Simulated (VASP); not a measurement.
# YCu (Pm-3m) in VASP: notebook

Aim: see how the results for YCu move with the level of theory and the settings. Levels: PBE, PBE+U, LDA. Tasks: single point.

Program: VASP 6.6.1. These are calculated values, not measurements. Logs are shortened: lines on timing, memory, paths and dates and some standing lists are left out, and cuts for length are marked.

## 1. The crystal as given

Symmetry: Pm-3m, No. 221, cubic system. Conventional cell: a = 3.458 Å, b = 3.458 Å, c = 3.458 Å, α = 90.00°, β = 90.00°, γ = 90.00°. Y (site symmetry m-3m) has 8 Cu at 2.99 Å as nearest neighbours. Around Cu (site symmetry m-3m) lie 8 Y at 2.99 Å.

The cell comes from a database or a generator and needn't be the stable form of this composition.

## 2. Single point, PBE

File INCAR:

```
  ALGO = Fast
  EDIFF = 1E-7
  ENCUT = 520
  GGA = PE
  ISIF = 2
  ISMEAR = 0
  LASPH = T
  LCHARG = T
  LELF = T
  LREAL = F
  LVHAR = T
  LWAVE = F
  NBANDS = 18
  NELM = 80
  PREC = Accurate
  SIGMA = 0.1
```

File KPOINTS:

```
k-points
0
Gamma
  4 4 4
```

File POSCAR:

```
YCu
1.0
    3.4581153900      0.0000000000      0.0000000000
    0.0000000000      3.4581153900      0.0000000000
    0.0000000000      0.0000000000      3.4581153900
Y Cu
1 1
Direct
    0.0000000000      0.0000000000      0.0000000000
    0.5000000000      0.5000000000      0.5000000000
```

Potentials or basis: VASP PAW PBE potentials, release 64 (Y_sv, Cu).

Run with:

```bash
$ cat potpaw_PBE.64/Y_sv/POTCAR potpaw_PBE.64/Cu/POTCAR > POTCAR
$ mpirun -np 1 vasp_std > vasp.out
```

OUTCAR:

```text
EDIFF = 1E-7
   ENCUT = 520
   GGA = PE
   ISIF = 2
   ISMEAR = 0
   LASPH = T
   LREAL = F
   NELM = 80
   PREC = Accurate

 ion  position               nearest neighbor table
   1  0.000  0.000  0.000-   2 2.99   2 2.99   2 2.99   2 2.99   2 2.99   2 2.99   2 2.99   2 2.99

   2  0.500  0.500  0.500-   1 2.99   1 2.99   1 2.99   1 2.99   1 2.99   1 2.99   1 2.99   1 2.99

  LATTYP: Found a simple cubic cell.
 ALAT       =     3.4581153900

  Lattice vectors:

 A1 = (   3.4581153900,   0.0000000000,   0.0000000000)
 A2 = (   0.0000000000,   3.4581153900,   0.0000000000)
 A3 = (   0.0000000000,   0.0000000000,   3.4581153900)

Analysis of symmetry for initial positions (statically):
=====================================================================
 Subroutine PRICEL returns:
 Original cell was already a primitive cell.

 Routine SETGRP: Setting up the symmetry group for a
 simple cubic supercell.

 Subroutine GETGRP returns: Found 48 space group operations
 (whereof 48 operations were pure point group operations)
 out of a pool of 48 trial point group operations.

The static configuration has the point symmetry O_h .

Analysis of symmetry for dynamics (positions and initial velocities):
=====================================================================
 Subroutine PRICEL returns:
 Original cell was already a primitive cell.

 Routine SETGRP: Setting up the symmetry group for a
 simple cubic supercell.

 Subroutine GETGRP returns: Found 48 space group operations
 (whereof 48 operations were pure point group operations)
 out of a pool of 48 trial point group operations.

The dynamic configuration has the point symmetry O_h .

 Subroutine INISYM returns: Found 48 space group operations
 (whereof 48 operations are pure point group operations),
 and found     1 'primitive' translations

----------------------------------------------------------------------------------------

                                     Primitive cell

  volume of cell :      41.3541

  direct lattice vectors                    reciprocal lattice vectors
     3.458115390  0.000000000  0.000000000     0.289174850  0.000000000  0.000000000
     0.000000000  3.458115390  0.000000000     0.000000000  0.289174850  0.000000000
     0.000000000  0.000000000  3.458115390     0.000000000  0.000000000  0.289174850

  length of vectors
     3.458115390  3.458115390  3.458115390     0.289174850  0.289174850  0.289174850

  position of ions in fractional coordinates (direct lattice)
     0.000000000  0.000000000  0.000000000
     0.500000000  0.500000000  0.500000000

  ion indices of the primitive-cell ions
   primitive index   ion index
                 1           1
                 2           2

----------------------------------------------------------------------------------------

 KPOINTS: k-points

Automatic generation of k-mesh.
 Grid dimensions read from file:
 generate k-points for:    4    4    4

 Generating k-lattice:

  Cartesian coordinates                     Fractional coordinates (reciprocal lattice)
     0.072293713  0.000000000  0.000000000     0.250000000  0.000000000  0.000000000
     0.000000000  0.072293713  0.000000000     0.000000000  0.250000000  0.000000000
     0.000000000  0.000000000  0.072293713     0.000000000  0.000000000  0.250000000

  Length of vectors
     0.072293713  0.072293713  0.072293713

  Shift w.r.t. Gamma in fractional coordinates (k-lattice)
     0.000000000  0.000000000  0.000000000

 Subroutine IBZKPT returns following result:
 ===========================================

 Found     10 irreducible k-points:

 Following reciprocal coordinates:
            Coordinates               Weight
  0.000000  0.000000  0.000000      1.000000
  0.250000  0.000000  0.000000      6.000000
  0.500000  0.000000  0.000000      3.000000
  0.250000  0.250000  0.000000     12.000000
  0.500000  0.250000  0.000000     12.000000
  0.500000  0.500000  0.000000      3.000000
  0.250000  0.250000  0.250000      8.000000
  0.500000  0.250000  0.250000     12.000000
  0.500000  0.500000  0.250000      6.000000
  0.500000  0.500000  0.500000      1.000000
   k-points           NKPTS =     10   k-points in BZ     NKDIM =     10   number of bands    NBANDS=     18
   number of dos      NEDOS =    301   number of ions     NIONS =      2
   total plane-waves  NPLWV =  21952
   dimension x,y,z NGX =    28 NGY =   28 NGZ =   28
   dimension x,y,z NGXF=    56 NGYF=   56 NGZF=   56
   ions per type =               1   1
   NGX,Y,Z   is equivalent  to a cutoff of  13.46, 13.46, 13.46 a.u.
   NGXF,Y,Z  is equivalent  to a cutoff of  26.92, 26.92, 26.92 a.u.
 SYSTEM =  unknown system
   PREC   = accura    normal or accurate (medium, high low for compatibility)
   ISTART =      0    job   : 0-new  1-cont  2-samecut
   ICHARG =      2    charge: 1-file 2-atom 10-const
   ISPIN  =      1    spin polarized calculation?
   LNONCOLLINEAR =      F non collinear calculations
   LSORBIT =      F    spin-orbit coupling
   LASPH  =      T    aspherical Exc in radial PAW
   ENCUT  =  520.0 eV  38.22 Ry    6.18 a.u.   6.43  6.43  6.43*2*pi/ulx,y,z
   NELM   =     80;   NELMIN=  2; NELMDL= -5     # of ELM steps
   EDIFF  = 0.1E-06   stopping-criterion for ELM
   LREAL  =      F    real-space projection
   EDIFFG = 0.1E-05   stopping-criterion for IOM
   NSW    =      0    number of steps for IOM
   IBRION =     -1    ionic relax: 0-MD 1-quasi-New 2-CG
   NFREE  =      0    steps in history (QN), initial steepest desc. (CG)
   ISIF   =      2    stress and relaxation
   ISYM   =      2    0-nonsym 1-usesym 2-fastsym
   POTIM  = 0.5000    time-step for ionic-motion
   TEBEG  =    0.0;   TEEND  =   0.0 temperature during run
   PSTRESS=    0.0 pullay stress
   NELECT =      22.0000    total number of electrons
   NUPDOWN=      -1.0000    fix difference up-down
   EMIN   =  10.00;   EMAX   =-10.00  energy-range for DOS
   EFERMI =   0.00;   METHOD = LEGACY
   ISMEAR =     0;   SIGMA  =   0.10  broadening in eV -4-tet -1-fermi 0-gaus
   EFERMI_NEDOS =   21; number of points for ismear=-14 and -15
   IALGO  =     68    algorithm
   IMIX   =      4    mixing-type and parameters
     AMIX     =   0.40;   BMIX     =  1.00
     AMIX_MAG =   1.60;   BMIX_MAG =  1.00
  volume/ion in A,a.u.               =      20.68       139.54
  Fermi-wavevector in a.u.,A,eV,Ry     =   1.326507  2.506735 23.941098  1.759621
  Thomas-Fermi vector in A             =   2.455889
   LORBIT       =      0    0 simple, 1 ext, 2 COOP (PROOUT), +10 PAW based schemes
   GGA     = PE    functional components
   LHFCALC =     F    Hartree Fock is set to
   AEXX    =    0.0000 exact exchange contribution
   IVDW    =     0    specifies the selected vdW correction
   LEPSILON=     F    determine dielectric tensor
   LRPA    =     F    only Hartree local field effects (RPA)
 non-spin polarized calculation
 RMM-DIIS sequential band-by-band and
 Gauss-broadening in eV      SIGMA  =   0.10
  energy-cutoff  :      520.00
  volume of cell :       41.35
 maximum number of plane-waves:      1141
 NGX is ok and might be reduce to    28
   NGX = 13   NGY = 13   NGZ = 13

 number of electron      22.0000018 magnetization

 Free energy of the ion-electron system (eV)
  ---------------------------------------------------
  ext. energy  EPLUGINS =         0.00000000
  ---------------------------------------------------
  free energy    TOTEN  =       -10.62007904 eV

  energy without entropy =      -10.60132635  energy(sigma->0) =      -10.61070270

 E-fermi :   4.8841     XC(G=0): -10.6995

 val. band max:        4.8806077787   @ k =   0.2500   0.0000   0.0000
 cond. band min:       5.2013456304   @ k =   0.5000   0.0000   0.0000
 fundamental gap:      0.3207378517
 Fermi energy:         4.8841014032

 k-point     1 :       0.0000    0.0000    0.0000
  band No.  band energies     occupation
      1     -37.8031      2.00000
      2     -17.6132      2.00000
      3     -17.6132      2.00000
      4     -17.6132      2.00000
      5      -1.7170      2.00000
      6       1.1568      2.00000
[... 10 lines left out ...]
     17      10.8594      0.00000
     18      10.8602      0.00000

 k-point     2 :       0.2500    0.0000    0.0000
  band No.  band energies     occupation
      1     -37.7853      2.00000
      2     -17.8478      2.00000
      3     -17.5935      2.00000
      4     -17.5935      2.00000
      5      -0.7311      2.00000
      6       1.3401      2.00000
[... 10 lines left out ...]
     17      13.6174      0.00000
     18      13.6197      0.00000

 k-point     3 :       0.5000    0.0000    0.0000
  band No.  band energies     occupation
      1     -37.7674      2.00000
      2     -18.0714      2.00000
      3     -17.5736      2.00000
      4     -17.5736      2.00000
      5       1.1048      2.00000
      6       1.5410      2.00000
[... 10 lines left out ...]
     17      13.8151      0.00000
     18      15.7293      0.00000

 k-point     4 :       0.2500    0.2500    0.0000
  band No.  band energies     occupation
      1     -37.7679      2.00000
      2     -17.8289      2.00000
      3     -17.8090      2.00000
      4     -17.5730      2.00000
      5       0.0305      2.00000
      6       1.4000      2.00000
[... 10 lines left out ...]
     17      12.0087      0.00000
     18      15.1002      0.00000

 k-point     5 :       0.5000    0.2500    0.0000
  band No.  band energies     occupation
      1     -37.7504      2.00000
      2     -18.0345      2.00000
      3     -17.7899      2.00000
      4     -17.5525      2.00000
      5       0.9515      2.00000
      6       1.3241      2.00000
[... 10 lines left out ...]
     17      13.8103      0.00000
     18      13.8991      0.00000

 k-point     6 :       0.5000    0.5000    0.0000
  band No.  band energies     occupation
      1     -37.7334      2.00000
      2     -17.9972      2.00000
      3     -17.9972      2.00000
      4     -17.5313      2.00000
      5       0.6333      2.00000
      6       1.1534      2.00000
[... 10 lines left out ...]
     17      12.9860      0.00000
     18      13.8862      0.00000

 k-point     7 :       0.2500    0.2500    0.2500
  band No.  band energies     occupation
      1     -37.7508      2.00000
      2     -17.8068      2.00000
      3     -17.7848      2.00000
      4     -17.7848      2.00000
      5       0.7475      2.00000
      6       1.6617      2.00000
[... 10 lines left out ...]
     17      13.0409      0.00000
     18      13.0420      0.00000

 k-point     8 :       0.5000    0.2500    0.2500
  band No.  band energies     occupation
      1     -37.7336      2.00000
      2     -18.0021      2.00000
      3     -17.7698      2.00000
      4     -17.7605      2.00000
      5       1.3330      2.00000
      6       1.4379      2.00000
[... 10 lines left out ...]
     17      11.3890      0.00000
     18      15.1759      0.00000

 k-point     9 :       0.5000    0.5000    0.2500
  band No.  band energies     occupation
      1     -37.7167      2.00000
      2     -17.9693      2.00000
      3     -17.9693      2.00000
      4     -17.7403      2.00000
      5       1.2975      2.00000
      6       1.4361      2.00000
[... 10 lines left out ...]
     17      10.9836      0.00000
     18      13.1834      0.00000

 k-point    10 :       0.5000    0.5000    0.5000
  band No.  band energies     occupation
      1     -37.6999      2.00000
      2     -17.9411      2.00000
      3     -17.9411      2.00000
      4     -17.9411      2.00000
      5       1.6423      2.00000
      6       1.6423      2.00000
[... 10 lines left out ...]
     17      11.2615      0.00000
     18      11.2616      0.00000

------------------------ aborting loop because EDIFF is reached ----------------------------------------

  FORCE on cell =-STRESS in cart. coord.  units (eV):
  Direction    XX          YY          ZZ          XY          YZ          ZX
  --------------------------------------------------------------------------------------
  -------------------------------------------------------------------------------------
  Total        0.1608832      0.1608832      0.1608832      0.0000000      0.0000000      0.0000000
  in kB        6.2330834      6.2330834      6.2330834      0.0000000      0.0000000      0.0000000
  external PRESSURE =       6.2330834 kB  Pullay stress =       0.0000000 kB

 VOLUME and BASIS-vectors are now :
 -----------------------------------------------------------------------------
  energy-cutoff  :      520.00
  volume of cell :       41.35
      direct lattice vectors                 reciprocal lattice vectors
     3.458115390  0.000000000  0.000000000     0.289174850  0.000000000  0.000000000
     0.000000000  3.458115390  0.000000000     0.000000000  0.289174850  0.000000000
     0.000000000  0.000000000  3.458115390     0.000000000  0.000000000  0.289174850

 POSITION                                       TOTAL-FORCE (eV/Angst)
 -----------------------------------------------------------------------------------
      0.00000      0.00000      0.00000         0.000000      0.000000      0.000000
      1.72906      1.72906      1.72906         0.000000      0.000000      0.000000
 -----------------------------------------------------------------------------------
    total drift:                                0.000000      0.000000      0.000000

  FREE ENERGIE OF THE ION-ELECTRON SYSTEM (eV)
  ---------------------------------------------------
  free  energy   TOTEN  =       -10.6200790404 eV

  energy  without entropy=      -10.6013263542  energy(sigma->0) =      -10.61070270
```

It took 20 s on 1 thread of Intel Xeon Platinum 8375C at 2.90GHz (Ice Lake), shared host; peak memory 0.16 GiB.

Results:

```
Free energy            : -10.6201 eV
Pressure               : 0.6 GPa
Band gap on the k mesh : none (metal or under the smearing width)
```

Levels at points of the mesh, in eV from the Fermi level:
| k point | band 9 | band 10 | band 11 | band 12 | band 13 | band 14 |
| --- | --- | --- | --- | --- | --- | --- |
| (0.00, 0.00, 0.00) | -3.01 | -3.01 | 0.41 | 0.41 | 4.72 | 4.72 |
| (0.50, 0.00, 0.00) | -3.06 | -2.93 | -2.19 | 0.32 | 1.72 | 1.72 |
| (0.50, 0.50, 0.00) | -2.73 | -2.17 | 0.55 | 0.55 | 0.84 | 3.34 |
| (0.50, 0.50, 0.50) | -2.72 | -1.73 | -1.73 | -1.73 | 1.53 | 6.18 |

Caveat: the k mesh is coarse (spacing up to 0.45 Å⁻¹), so the values aren't converged.

(Part 1 of 2 ends here.)
